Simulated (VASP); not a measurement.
# BaFe2S3 with r2SCAN + rVV10: from relaxation to properties, part 4 of 7

How well does r2SCAN + rVV10 reproduce what experiment finds for BaFe2S3? The cell is relaxed first, and properties follow on it. The start is a cell from a database of measured crystal structures.

VASP 6.6.1; r2SCAN with rVV10, spin-polarised from a ferromagnetic start; plane waves and PAW (Ba_sv, Fe, S).

Still holding for the runs below: The magnetic state follows from one typed start and may not be the lowest. Experiment finds antiferromagnetic order in this phase (below 119 K, arxiv:1507.05864), so this ferromagnetic run describes another state. The k-mesh is coarse for a metal.

So far. Step 2 (Relaxing cell and atoms (r2SCAN + rVV10)): It ends with a largest force of 0.008 eV/Å and a pressure of -0.01 GPa. The volume lies +1.3 % from that of the database's start. Step 3 (Second relaxation): It ends with a largest force of 0.008 eV/Å and a pressure of 0.00 GPa. The volume moved by under 0.01 %: the run met its threshold at the first step. The relaxed cell has a, b, c = 8.782, 11.314, 5.312 Å (conventional setting).

### Step 4. Density, ELF and potential (r2SCAN + rVV10)

The relaxed cell gets a fresh self-consistent run, on a basis set for its own volume, to fix the density and to check the remaining stress.

The input, INCAR:

```
SYSTEM = BaFe2S3
PREC = Accurate
ENCUT = 400
EDIFF = 1E-06
NELM = 100
ISMEAR = 0
SIGMA = 0.05
LREAL = .FALSE.
ALGO = Normal
METAGGA = R2SCAN
LUSE_VDW = .TRUE.
IVDW_NL = 2
BPARAM = 11.95
CPARAM = 0.0093
LASPH = .TRUE.
NBANDS = 69
ISPIN = 2
MAGMOM = 0 0 3 3 3 3 0 0 0 0 0 0
LMAXMIX = 4
LORBIT = 11
LWAVE = .FALSE.
LCHARG = .TRUE.
NCORE = 2
ISIF = 2
LELF = .TRUE.
LVHAR = .TRUE.
```

The input, POSCAR:

```
BaFe2S3
1.0
    4.3911239071     -5.6567601445      0.0000000000
    4.3911239071      5.6567601445      0.0000000000
    0.0000000000      0.0000000000      5.3118836455
Ba Fe S
2 4 6
Direct
    0.3151726136      0.6848273864      0.2500000000
    0.6848273864      0.3151726136      0.7500000000
    0.8581544989      0.8581544989      0.0000000000
    0.1418455011      0.1418455011      0.5000000000
    0.1418455011      0.1418455011      0.0000000000
    0.8581544989      0.8581544989      0.5000000000
    0.8270045906      0.5925842256      0.2500000000
    0.1729954094      0.4074157744      0.7500000000
    0.5925842256      0.8270045906      0.7500000000
    0.4074157744      0.1729954094      0.2500000000
    0.8687308052      0.1312691948      0.2500000000
    0.1312691948      0.8687308052      0.7500000000
```

The input, KPOINTS:

```
Automatic mesh
0
Gamma
3 3 4
0 0 0
```

The projector-augmented-wave data sets are Ba_sv, Fe and S (PBE family, release 64).

Command:

```sh
$ mpirun -np 8 vasp_std
```

The log of the run:

```text
[banner, memory and clock lines left out]
running    8 mpi-ranks, on    1 nodes
 distrk:  each k-point on    8 cores,    1 groups
 distr:  one band on    2 cores,    4 groups

 POSCAR found type information on POSCAR BaFeS
 POSCAR found :  3 types and      12 ions
 [... a notice as in an earlier step ...]

 [... a notice as in an earlier step ...]

 LDA part: xc-table for (None), standard interpolation
|                                                                             |
|           W    W    AA    RRRRR   N    N  II  N    N   GGGG   !!!           |
|           W    W   A  A   R    R  NN   N  II  NN   N  G    G  !!!           |
|           W    W  A    A  R    R  N N  N  II  N N  N  G       !!!           |
|           W WW W  AAAAAA  RRRRR   N  N N  II  N  N N  G  GGG   !            |
|           WW  WW  A    A  R   R   N   NN  II  N   NN  G    G                |
|           W    W  A    A  R    R  N    N  II  N    N   GGGG   !!!           |
|                                                                             |
|     The number of bands has been changed from the values supplied in        |
|     The orbitals not found in the WAVECAR file will be initialized with     |
|     random numbers, which is usually adequate. For correlated               |
|     calculations, however, you should redo the groundstate calculation.     |
|     I found NBANDS = 69. Now, NBANDS = 72.                                  |
|                                                                             |

 POSCAR, INCAR and KPOINTS ok, starting setup
 FFT: planning ... GRIDC
 FFT: planning ... GRID_SOFT
 FFT: planning ... GRID
 WAVECAR not read
 entering main loop
       N       E                     dE             d eps       ncg     rms          rms(c)
Total rVV10 correction in eV:      1.9621156    99.4996742
DAV:   1     0.621167255230E+03    0.62117E+03   -0.29838E+04  3456   0.972E+02
DAV:   2    -0.955843718963E+02   -0.71675E+03   -0.66239E+03  3600   0.276E+02
DAV:   3    -0.188831101187E+03   -0.93247E+02   -0.88837E+02  4496   0.115E+02
DAV:   4    -0.194705829032E+03   -0.58747E+01   -0.57875E+01  5152   0.294E+01
DAV:   5    -0.194982725132E+03   -0.27690E+00   -0.27662E+00  5352   0.534E+00    0.339E+01
Total rVV10 correction in eV:      1.9385790    99.4996721
DAV:   6    -0.192687934272E+03    0.22948E+01   -0.14428E+02  5000   0.108E+02    0.732E+01
Total rVV10 correction in eV:      1.9685836    99.4996718
DAV:   7    -0.167777587375E+03    0.24910E+02   -0.65114E+01  4368   0.890E+01    0.201E+01
Total rVV10 correction in eV:      2.0030331    99.4996719
DAV:   8    -0.170193594726E+03   -0.24160E+01   -0.11440E+01  4816   0.124E+01    0.109E+01
Total rVV10 correction in eV:      2.0563804    99.4996719
DAV:   9    -0.169945754452E+03    0.24784E+00   -0.16858E+00  5056   0.928E+00    0.545E+00
Total rVV10 correction in eV:      2.0695300    99.4996720
DAV:  10    -0.170147988851E+03   -0.20223E+00   -0.75184E-01  5200   0.587E+00    0.505E+00
Total rVV10 correction in eV:      2.0665439    99.4996719
DAV:  11    -0.170169914985E+03   -0.21926E-01   -0.97965E-02  4816   0.182E+00    0.322E+00
Total rVV10 correction in eV:      2.0642531    99.4996719
DAV:  12    -0.170189106187E+03   -0.19191E-01   -0.51412E-02  5024   0.156E+00    0.185E+00
Total rVV10 correction in eV:      2.0631519    99.4996719
DAV:  13    -0.170184866275E+03    0.42399E-02   -0.22180E-02  5320   0.134E+00    0.836E-01
Total rVV10 correction in eV:      2.0629095    99.4996719
DAV:  14    -0.170185222669E+03   -0.35639E-03   -0.10553E-02  5344   0.769E-01    0.353E-01
Total rVV10 correction in eV:      2.0643345    99.4996719
DAV:  15    -0.170185231919E+03   -0.92505E-05   -0.17985E-03  5328   0.421E-01    0.126E-01
Total rVV10 correction in eV:      2.0655754    99.4996719
DAV:  16    -0.170185291198E+03   -0.59278E-04   -0.73020E-04  4816   0.158E-01    0.594E-02
Total rVV10 correction in eV:      2.0655834    99.4996719
DAV:  17    -0.170185300856E+03   -0.96585E-05   -0.79559E-05  5040   0.535E-02    0.528E-02
Total rVV10 correction in eV:      2.0656883    99.4996719
DAV:  18    -0.170185301790E+03   -0.93347E-06   -0.11226E-05  4208   0.155E-02    0.386E-02
Total rVV10 correction in eV:      2.0656578    99.4996719
DAV:  19    -0.170185300065E+03    0.17248E-05   -0.72649E-06  4312   0.193E-02    0.196E-02
Total rVV10 correction in eV:      2.0657041    99.4996719
DAV:  20    -0.170185300688E+03   -0.62336E-06   -0.45774E-06  4184   0.243E-02
Total rVV10 correction in eV:      2.0657369    99.4996719
Total rVV10 correction in eV:      2.0657126    99.4996719
   1 F= -.17018530E+03 E0= -.17018365E+03  d E =-.329903E-02  mag=    15.0453
```

Run time: 92 s. Hardware: 8 MPI ranks of Intel Xeon 6975P-C (Granite Rapids), shared host; peak memory 1.8 GiB.

Parts of OUTCAR (step 4):

```text
 Found     12 irreducible k-points:

   k-points           NKPTS =     12   k-points in BZ     NKDIM =     12   number of bands    NBANDS=     72

   NELECT =      88.0000    total number of electrons

 E-fermi :   3.7433

 spin component 1
 k-point     1 :       0.0000    0.0000    0.0000
  band No.  band energies     occupation
    ...
     47       2.5267      1.00000
     48       2.8020      1.00000
     49       3.0923      1.00000
     50       3.5839      1.00000
     51       3.7104      0.82377
     52       4.2493      0.00000
     53       6.4882      0.00000
     54       6.8766      0.00000
     55       6.9392      0.00000
     56       7.2743      0.00000
    ...

 k-point     3 :       0.3333    0.3333    0.0000
  band No.  band energies     occupation
    ...
     48       2.7887      1.00000
     49       2.7917      1.00000
     50       3.1634      1.00000
     51       3.2932      1.00000
     52       3.6449      0.99731
     53       7.2468      0.00000
     54       7.4251      0.00000
     55       7.8506      0.00000
     56       7.9365      0.00000
     57       8.0422      0.00000
    ...

 k-point     5 :       0.0000    0.0000    0.2500
  band No.  band energies     occupation
    ...
     47       2.8131      1.00000
     48       2.8307      1.00000
     49       3.1159      1.00000
     50       3.2116      1.00000
     51       3.6389      0.99842
     52       4.0000      0.00000
     53       7.0163      0.00000
     54       7.0222      0.00000
     55       7.1049      0.00000
     56       7.3458      0.00000
    ...

 spin component 2
 k-point     1 :       0.0000    0.0000    0.0000
  band No.  band energies     occupation
    ...
     33       2.2306      1.00000
     34       3.0413      1.00000
     35       3.1355      1.00000
     36       3.1716      1.00000
     37       3.3774      1.00000
     38       4.3231      0.00000
     39       4.6593      0.00000
     40       4.8177      0.00000
     41       5.1517      0.00000
     42       5.1561      0.00000
    ...

  Total       -0.0410365     -0.0043686      0.0218513      0.0000000     -0.0000000      0.0000000
  in kB       -0.2491489     -0.0265237      0.1326682      0.0000000     -0.0000000      0.0000000
  external PRESSURE =      -0.0476681 kB  Pullay stress =       0.0000000 kB

 POSITION                                       TOTAL-FORCE (eV/Angst)
 -----------------------------------------------------------------------------------
      4.39112      2.09105      1.32797        -0.000000     -0.008385      0.000000
      4.39112     -2.09105      3.98391        -0.000000      0.008385     -0.000000
      7.53653      0.00000      0.00000        -0.008182      0.000000      0.000000
      1.24572      0.00000      2.65594         0.008182      0.000000      0.000000
      1.24572      0.00000      0.00000         0.008182      0.000000      0.000000
      7.53653      0.00000      2.65594        -0.008182      0.000000      0.000000
      6.23359     -1.32606      1.32797        -0.001999      0.005641      0.000000
      2.54866      1.32606      3.98391         0.001999     -0.005641      0.000000
      6.23359      1.32606      3.98391        -0.001999     -0.005641      0.000000
      2.54866     -1.32606      1.32797         0.001999      0.005641     -0.000000
      4.39112     -4.17164      1.32797        -0.000000      0.006050      0.000000
      4.39112      4.17164      3.98391        -0.000000     -0.006050      0.000000
 -----------------------------------------------------------------------------------
    total drift:                                0.000000     -0.000000     -0.000000

  FREE ENERGIE OF THE ION-ELECTRON SYSTEM (eV)
  ---------------------------------------------------
  free  energy   TOTEN  =      -170.1853006884 eV

  energy  without entropy=     -170.1820016586  energy(sigma->0) =     -170.18365117

[... 13 parts as in an earlier step ...]

[... 6 further parts left out ...]
```

With spin, VASP writes an ELF for each channel.

Numbers from this step:

- SCF cycles: 20
- bands: 72
- pressure: -0.004767 GPa

Valence electrons inside each PAW sphere by angular momentum. Sphere charges, by row:

```csv
atom,s (e),p (e),d (e),tot (e)
Ba1,2.004,5.618,0.197,7.819
Ba2,2.004,5.618,0.197,7.819
Fe3,0.402,0.53,6.137,7.069
Fe4,0.402,0.53,6.137,7.069
Fe5,0.402,0.53,6.137,7.069
Fe6,0.402,0.53,6.137,7.069
S7,1.32,2.431,0,3.75
S8,1.32,2.431,0,3.75
S9,1.32,2.431,0,3.75
S10,1.32,2.431,0,3.75
S11,1.324,2.411,0,3.735
S12,1.324,2.411,0,3.735
```

Spin density in the ab plane of the conventional cell at fractional z = 0.250, with atoms of Ba and S within 0.2 Å of it.

Ten even steps from '_' (-1.80 × 1e-2 e/Å³) to '@' (8.77 × 1e-2 e/Å³), each cell a mean:
```
____..________::----::::..::::::----..______....__
____....____::++%%##==::::::--++%%**--..____....__
__......::==--__++##==::::::--++##::..==::......__
........--##@@**====--::::::::--==++%%@@==::......
......::--++####==::::......::::--**%%**==::......
........::------::::::::::::::::::------::::......
::........::::::::::::------::::::::::::::........
::..............::::==++==++++--::..............::
..................::====__::++--..................
....................::--====--....................
..............::..____::----..____..::............
..................________________................
..::::----::________..______....______..----::::::
::::==##%%++::____....______....____..--##%%++--::
::::==##++__--==........____......::==..::##++--::
::::--====**@@##--..............::++@@%%++==--::::
....::::==####++--::............::==**%%**--::::..
::::::::::------::..............::::------::::::::
----::::::::::::........::........::::::::::::::--
==++==::::..............::::..............::--++++
__====::....................................--++::
==--::........................................--==
--::____..::..........................::..____..--
________..................................________
```
Columns run along a (8.8 Å), rows up along b (11.3 Å), edges of the conventional cell, whose origin can differ from the input's. Atoms in or near the plane, at fractional coordinates: Ba at (0.00, 0.68), Ba at (0.50, 0.18), S at (0.21, 0.38), S at (0.71, 0.88), S at (0.29, 0.88), S at (0.79, 0.38), S at (0.00, 0.13), S at (0.50, 0.63).

ELF of up spins in the ab plane of the conventional cell at fractional z = 0.250, with atoms of Ba and S within 0.2 Å of it. It is the smooth field of the valence electrons, not physical close to the nuclei.

Ten even steps from '0' (0.02) to '9' (0.88), each cell a mean:
```
1112357888620158888642111
0113688799950279987874210
0015886479950289854886310
0015898789840169978997200
4312699997410026899984124
9962157752123211367631489
8996101102589973101103898
5898200026999998410005996
8997100137974698520004999
9962000136886788420001489
3210011123678874211100013
0013443211234432122344200
0368887532111111246888851
0599978863110012478789972
0599736885100013688458982
0489878984100002799779961
0147999962134421489998620
3212577512699984136763112
9852011016998898301101379
9996200028985699500014899
4797310017998998400026896
6886310002699984100024887
8763211100124310001112478
4321123443100002443221234
```
Columns run along a (8.8 Å), rows up along b (11.3 Å), edges of the conventional cell, whose origin can differ from the input's. Atoms in or near the plane, at fractional coordinates: Ba at (0.00, 0.68), Ba at (0.50, 0.18), S at (0.21, 0.38), S at (0.71, 0.88), S at (0.29, 0.88), S at (0.79, 0.38), S at (0.00, 0.13), S at (0.50, 0.63).

Valence density in the ab plane of the conventional cell at fractional z = 0.250, with atoms of Ba and S within 0.2 Å of it. It is the smooth field of the valence electrons, not physical close to the nuclei.

Ten even steps from '0' (0.0 e/Å³) to '9' (1.3 e/Å³), each cell a mean:
```
0011233431000001234321110
0001367775200013677742100
0001375057300015722752000
0000267676200014766741000
1100124542100001355310001
7521001100000000011000146
7972000000123310000001498
2883000001377752000001695
8962000002661473100000489
5420000002575673100000135
0000000012345542100000000
0000011111111111111100000
0001343321100011123432100
0025777531000001247776310
0037505731000000257227510
0026767620000000147667410
0012454210011100013553100
0000011001257641000110000
3210000002797894100000013
7731000003882595100000257
1662000002698983000001474
5752000000245531000001376
5432100000000000000001245
1111111100000000001111111
```
Columns run along a (8.8 Å), rows up along b (11.3 Å), edges of the conventional cell, whose origin can differ from the input's. Atoms in or near the plane, at fractional coordinates: Ba at (0.00, 0.68), Ba at (0.50, 0.18), S at (0.21, 0.38), S at (0.71, 0.88), S at (0.29, 0.88), S at (0.79, 0.38), S at (0.00, 0.13), S at (0.50, 0.63).

In this run the pressure is 0.00 GPa, small enough to go on.

(Continued in part 5 of 7.)

[Lines on the potential files, build, host, timing and source positions are cut from VASP's logs without a mark.]

[Logs are printed without paths, hosts, clocks, repeated set-up lines and the standing remarks that a program may print on its own settings, such as how far it seeks lower states.]

[Hosts, paths, dates, database ids (printed as entryN), source tags and the programs' standing remarks are cut or masked in the printed files.]

[A measured line is paired with the nearest computed mode of its activity, which favours agreement.]

[In band tables of VASP the shares of atoms and orbitals are scaled to a sum of 1 inside the atoms' spheres.]
